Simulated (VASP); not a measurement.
# PtRh3 (Pm-3m) in VASP: single point with r2SCAN

Aim: the single point of PtRh3 with r2SCAN.

All numbers are computed with VASP 6.6.1; they aren't measurements. Logs are shortened: lines on timing, memory, paths and dates and some standing lists are left out, and cuts for length are marked.

## (1) The cell of the first run

Symmetry: Pm-3m, No. 221, cubic system. The conventional cell has a = 3.840 Å, b = 3.840 Å, c = 3.840 Å, α = 90.00°, β = 90.00°, γ = 90.00°. Within 3.6 Å of Rh (site symmetry 4/mmm) lie 8 Rh at 2.72 Å and 4 Pt at 2.72 Å. Within 3.6 Å of Pt (site symmetry m-3m) lie 12 Rh at 2.72 Å.

## (2) Single point, r2SCAN

File POSCAR:

```
PtRh3
1.0
    3.8404810000      0.0000000000      0.0000000000
    0.0000000000      3.8404810000      0.0000000000
    0.0000000000      0.0000000000      3.8404810000
Rh Pt
3 1
Direct
    0.5000000000      0.0000000000      0.0000000000
    0.0000000000      0.5000000000      0.0000000000
    0.0000000000      0.0000000000      0.5000000000
    0.5000000000      0.5000000000      0.5000000000
```

File INCAR.step1:

```
PREC = Accurate
ENCUT = 520
ISMEAR = -1
SIGMA = 0.1
LREAL = False
LASPH = True
NELM = 80
NBANDS = 36
GGA = PE
ALGO = Normal
EDIFF = 1E-4
LWAVE = True
LCHARG = False
```

File INCAR.step2:

```
PREC = Accurate
ENCUT = 520
EDIFF = 1E-7
ISMEAR = -1
SIGMA = 0.1
LREAL = False
LASPH = True
NELM = 80
ALGO = Normal
ISIF = 2
LWAVE = False
LCHARG = True
METAGGA = R2SCAN
LMIXTAU = True
LELF = True
LVHAR = True
NBANDS = 36
ISTART = 1
```

File KPOINTS:

```
regular mesh
0
Gamma
  6 6 6
```

Potentials or basis: VASP PAW PBE potentials, release 64 (Rh_pv, Pt).

Run with:

```bash
$ cat potpaw_PBE.64/Rh_pv/POTCAR potpaw_PBE.64/Pt/POTCAR > POTCAR
$ cp INCAR.step1 INCAR
$ mpirun -np 1 vasp_std > vasp.out
$ cp INCAR.step2 INCAR
$ mpirun -np 1 vasp_std > vasp.out
```

OUTCAR:

```text
PREC = Accurate
   ENCUT = 520
   EDIFF = 1E-7
   ISMEAR = -1
   LREAL = False
   LASPH = True
   NELM = 80
   ISIF = 2
   METAGGA = R2SCAN
   ISTART = 1

 ion  position               nearest neighbor table
   1  0.500  0.000  0.000-   2 2.72   3 2.72   4 2.72   3 2.72   4 2.72   2 2.72   4 2.72   4 2.72
                             2 2.72   3 2.72   3 2.72   2 2.72
   2  0.000  0.500  0.000-   1 2.72   3 2.72   4 2.72   3 2.72   4 2.72   1 2.72   3 2.72   3 2.72
                             1 2.72   4 2.72   4 2.72   1 2.72
   3  0.000  0.000  0.500-   1 2.72   2 2.72   4 2.72   1 2.72   2 2.72   2 2.72   4 2.72   2 2.72
                             1 2.72   4 2.72   1 2.72   4 2.72
   4  0.500  0.500  0.500-   1 2.72   2 2.72   3 2.72   1 2.72   2 2.72   1 2.72   3 2.72   1 2.72
                             2 2.72   3 2.72   2 2.72   3 2.72

  LATTYP: Found a simple cubic cell.
 ALAT       =     3.8404810000

  Lattice vectors:

 A1 = (   3.8404810000,   0.0000000000,   0.0000000000)
 A2 = (   0.0000000000,   3.8404810000,   0.0000000000)
 A3 = (   0.0000000000,   0.0000000000,   3.8404810000)

Analysis of symmetry for initial positions (statically):
=====================================================================
 Subroutine PRICEL returns:
 Original cell was already a primitive cell.

 Routine SETGRP: Setting up the symmetry group for a
 simple cubic supercell.

 Subroutine GETGRP returns: Found 48 space group operations
 (whereof 48 operations were pure point group operations)
 out of a pool of 48 trial point group operations.

The static configuration has the point symmetry O_h .

Analysis of symmetry for dynamics (positions and initial velocities):
=====================================================================
 Subroutine PRICEL returns:
 Original cell was already a primitive cell.

 Routine SETGRP: Setting up the symmetry group for a
 simple cubic supercell.

 Subroutine GETGRP returns: Found 48 space group operations
 (whereof 48 operations were pure point group operations)
 out of a pool of 48 trial point group operations.

The dynamic configuration has the point symmetry O_h .

 Subroutine INISYM returns: Found 48 space group operations
 (whereof 48 operations are pure point group operations),
 and found     1 'primitive' translations

----------------------------------------------------------------------------------------

                                     Primitive cell

  volume of cell :      56.6444

  direct lattice vectors                    reciprocal lattice vectors
     3.840481000  0.000000000  0.000000000     0.260384051  0.000000000  0.000000000
     0.000000000  3.840481000  0.000000000     0.000000000  0.260384051  0.000000000
     0.000000000  0.000000000  3.840481000     0.000000000  0.000000000  0.260384051

  length of vectors
     3.840481000  3.840481000  3.840481000     0.260384051  0.260384051  0.260384051

  position of ions in fractional coordinates (direct lattice)
     0.500000000  0.000000000  0.000000000
     0.000000000  0.500000000  0.000000000
     0.000000000  0.000000000  0.500000000
     0.500000000  0.500000000  0.500000000

  ion indices of the primitive-cell ions
   primitive index   ion index
                 1           1
                 2           2
                 3           3
                 4           4

----------------------------------------------------------------------------------------

 KPOINTS: regular mesh

Automatic generation of k-mesh.
 Grid dimensions read from file:
 generate k-points for:    6    6    6

 Generating k-lattice:

  Cartesian coordinates                     Fractional coordinates (reciprocal lattice)
     0.043397342  0.000000000  0.000000000     0.166666667  0.000000000  0.000000000
     0.000000000  0.043397342  0.000000000     0.000000000  0.166666667  0.000000000
     0.000000000  0.000000000  0.043397342     0.000000000  0.000000000  0.166666667

  Length of vectors
     0.043397342  0.043397342  0.043397342

  Shift w.r.t. Gamma in fractional coordinates (k-lattice)
     0.000000000  0.000000000  0.000000000

 Subroutine IBZKPT returns following result:
 ===========================================

 Found     20 irreducible k-points:

 Following reciprocal coordinates:
            Coordinates               Weight
  0.000000  0.000000  0.000000      1.000000
  0.166667  0.000000  0.000000      6.000000
  0.333333  0.000000  0.000000      6.000000
  0.500000  0.000000  0.000000      3.000000
  0.166667  0.166667  0.000000     12.000000
  0.333333  0.166667  0.000000     24.000000
[... 12 lines left out ...]
  0.500000  0.500000  0.333333      6.000000
  0.500000  0.500000  0.500000      1.000000
   k-points           NKPTS =     20   k-points in BZ     NKDIM =     20   number of bands    NBANDS=     36
   number of dos      NEDOS =    301   number of ions     NIONS =      4
   total plane-waves  NPLWV =  27000
   dimension x,y,z NGX =    30 NGY =   30 NGZ =   30
   dimension x,y,z NGXF=    60 NGYF=   60 NGZF=   60
   ions per type =               3   1
   NGX,Y,Z   is equivalent  to a cutoff of  12.99, 12.99, 12.99 a.u.
   NGXF,Y,Z  is equivalent  to a cutoff of  25.97, 25.97, 25.97 a.u.
 SYSTEM =  unknown system
   PREC   = accura    normal or accurate (medium, high low for compatibility)
   ISTART =      1    job   : 0-new  1-cont  2-samecut
   ICHARG =      0    charge: 1-file 2-atom 10-const
   ISPIN  =      1    spin polarized calculation?
   LNONCOLLINEAR =      F non collinear calculations
   LSORBIT =      F    spin-orbit coupling
   LASPH  =      T    aspherical Exc in radial PAW
   ENCUT  =  520.0 eV  38.22 Ry    6.18 a.u.   7.14  7.14  7.14*2*pi/ulx,y,z
   NELM   =     80;   NELMIN=  2; NELMDL=  0     # of ELM steps
   EDIFF  = 0.1E-06   stopping-criterion for ELM
   LREAL  =      F    real-space projection
   EDIFFG = 0.1E-05   stopping-criterion for IOM
   NSW    =      0    number of steps for IOM
   IBRION =     -1    ionic relax: 0-MD 1-quasi-New 2-CG
   NFREE  =      0    steps in history (QN), initial steepest desc. (CG)
   ISIF   =      2    stress and relaxation
   ISYM   =      2    0-nonsym 1-usesym 2-fastsym
   POTIM  = 0.5000    time-step for ionic-motion
   TEBEG  =    0.0;   TEEND  =   0.0 temperature during run
   PSTRESS=    0.0 pullay stress
   NELECT =      55.0000    total number of electrons
   NUPDOWN=      -1.0000    fix difference up-down
   EMIN   =  10.00;   EMAX   =-10.00  energy-range for DOS
   EFERMI =   0.00;   METHOD = LEGACY
   ISMEAR =    -1;   SIGMA  =   0.10  broadening in eV -4-tet -1-fermi 0-gaus
   EFERMI_NEDOS =   21; number of points for ismear=-14 and -15
   IALGO  =     38    algorithm
   IMIX   =      4    mixing-type and parameters
     AMIX     =   0.40;   BMIX     =  1.00
     AMIX_MAG =   1.60;   BMIX_MAG =  1.00
  volume/ion in A,a.u.               =      14.16        95.56
  Fermi-wavevector in a.u.,A,eV,Ry     =   1.621101  3.063437 35.755687  2.627969
  Thomas-Fermi vector in A             =   2.714932
   LORBIT       =      0    0 simple, 1 ext, 2 COOP (PROOUT), +10 PAW based schemes
   METAGGA = R2SCAN    functional components
   LHFCALC =     F    Hartree Fock is set to
   AEXX    =    0.0000 exact exchange contribution
   IVDW    =     0    specifies the selected vdW correction
   LEPSILON=     F    determine dielectric tensor
   LRPA    =     F    only Hartree local field effects (RPA)
 non-spin polarized calculation
  energy-cutoff  :      520.00
  volume of cell :       56.64
 maximum number of plane-waves:      1568
 NGX is ok and might be reduce to    30
   NGX = 15   NGY = 15   NGZ = 15

 number of electron      55.0000028 magnetization

 Free energy of the ion-electron system (eV)
  ---------------------------------------------------
  ext. energy  EPLUGINS =         0.00000000
  ---------------------------------------------------
  free energy    TOTEN  =      -124.11157810 eV

  energy without entropy =     -123.92353780  energy(sigma->0) =     -124.01755795

 E-fermi :  11.4824     XC(G=0): -15.0077

 val. band max:       11.4605532760   @ k =   0.1667   0.1667   0.0000
 cond. band min:      11.5133858380   @ k =   0.1667   0.0000   0.0000
 fundamental gap:      0.0528325620
 Fermi energy:        11.4824490070

 k-point     1 :       0.0000    0.0000    0.0000
  band No.  band energies     occupation
      1     -36.7866      2.00000
      2     -36.7866      2.00000
      3     -36.7866      2.00000
      4     -36.5075      2.00000
      5     -36.5075      2.00000
      6     -36.5075      2.00000
[... 28 lines left out ...]
     35      24.2274      0.00000
     36      24.2274      0.00000

 k-point     2 :       0.1667    0.0000    0.0000
  band No.  band energies     occupation
      1     -36.7690      2.00000
      2     -36.7690      2.00000
      3     -36.7580      2.00000
      4     -36.5133      2.00000
      5     -36.5133      2.00000
      6     -36.5094      2.00000
[... 28 lines left out ...]
     35      23.7507      0.00000
     36      24.4544      0.00000

 k-point     3 :       0.3333    0.0000    0.0000
  band No.  band energies     occupation
      1     -36.7269      2.00000
      2     -36.7269      2.00000
      3     -36.6790      2.00000
      4     -36.5310      2.00000
      5     -36.5310      2.00000
      6     -36.5131      2.00000
[... 28 lines left out ...]
     35      23.1087      0.00000
     36      23.1860      0.00000
[... 586 lines left out ...]
 k-point    19 :       0.5000    0.5000    0.3333
  band No.  band energies     occupation
      1     -36.8894      2.00000
      2     -36.7554      2.00000
      3     -36.7266      2.00000
      4     -36.7266      2.00000
      5     -36.3722      2.00000
      6     -36.3722      2.00000
[... 28 lines left out ...]
     35      21.0051      0.00000
     36      21.0091      0.00000

 k-point    20 :       0.5000    0.5000    0.5000
  band No.  band energies     occupation
      1     -36.9250      2.00000
      2     -36.7539      2.00000
      3     -36.7539      2.00000
      4     -36.7539      2.00000
      5     -36.3446      2.00000
      6     -36.3446      2.00000
[... 28 lines left out ...]
     35      20.4166      0.00000
     36      20.4166      0.00000

------------------------ aborting loop because EDIFF is reached ----------------------------------------

  FORCE on cell =-STRESS in cart. coord.  units (eV):
  Direction    XX          YY          ZZ          XY          YZ          ZX
  --------------------------------------------------------------------------------------
  -------------------------------------------------------------------------------------
  Total        0.0476874      0.0476874      0.0476874     -0.0000000      0.0000000     -0.0000000
  in kB        1.3488315      1.3488315      1.3488315     -0.0000000      0.0000000     -0.0000000
  external PRESSURE =       1.3488315 kB  Pullay stress =       0.0000000 kB

 VOLUME and BASIS-vectors are now :
 -----------------------------------------------------------------------------
  energy-cutoff  :      520.00
  volume of cell :       56.64
      direct lattice vectors                 reciprocal lattice vectors
     3.840481000  0.000000000  0.000000000     0.260384051  0.000000000  0.000000000
     0.000000000  3.840481000  0.000000000     0.000000000  0.260384051  0.000000000
     0.000000000  0.000000000  3.840481000     0.000000000  0.000000000  0.260384051

 POSITION                                       TOTAL-FORCE (eV/Angst)
 -----------------------------------------------------------------------------------
      1.92024      0.00000      0.00000         0.000000      0.000000      0.000000
      0.00000      1.92024      0.00000         0.000000      0.000000      0.000000
      0.00000      0.00000      1.92024         0.000000      0.000000      0.000000
      1.92024      1.92024      1.92024         0.000000      0.000000      0.000000
 -----------------------------------------------------------------------------------
    total drift:                                0.000000     -0.000000      0.000000

  FREE ENERGIE OF THE ION-ELECTRON SYSTEM (eV)
  ---------------------------------------------------
  free  energy   TOTEN  =      -124.1115780976 eV

  energy  without entropy=     -123.9235377953  energy(sigma->0) =     -124.01755795
```

It took 3.5 min on 1 thread of Intel Xeon 8259CL, shared host; peak memory 0.19 GiB.

What came out:

- Free energy: -124.1116 eV
- Pressure: 0.1 GPa
- Band gap on the k mesh: zero (an odd number of electrons rules out a gap without spin polarisation)

Levels at points of the mesh, in eV from the Fermi level:
| k point | band 25 | band 26 | band 27 | band 28 | band 29 | band 30 |
| --- | --- | --- | --- | --- | --- | --- |
| (0.00, 0.00, 0.00) | 0.78 | 0.78 | 0.78 | 0.99 | 0.99 | 0.99 |
| (0.50, 0.00, 0.00) | -1.47 | -1.45 | -1.27 | -0.66 | -0.32 | 0.78 |
| (0.50, 0.50, 0.00) | -1.94 | -1.43 | -1.43 | -1.12 | -1.07 | 2.33 |
| (0.50, 0.50, 0.50) | 0.37 | 0.37 | 0.42 | 0.42 | 0.42 | 0.54 |

Caveat: the PAW data sets were made with another functional, which shifts forces and pressure a little; spin-orbit coupling is left out, which moves the levels of the heavy elements.
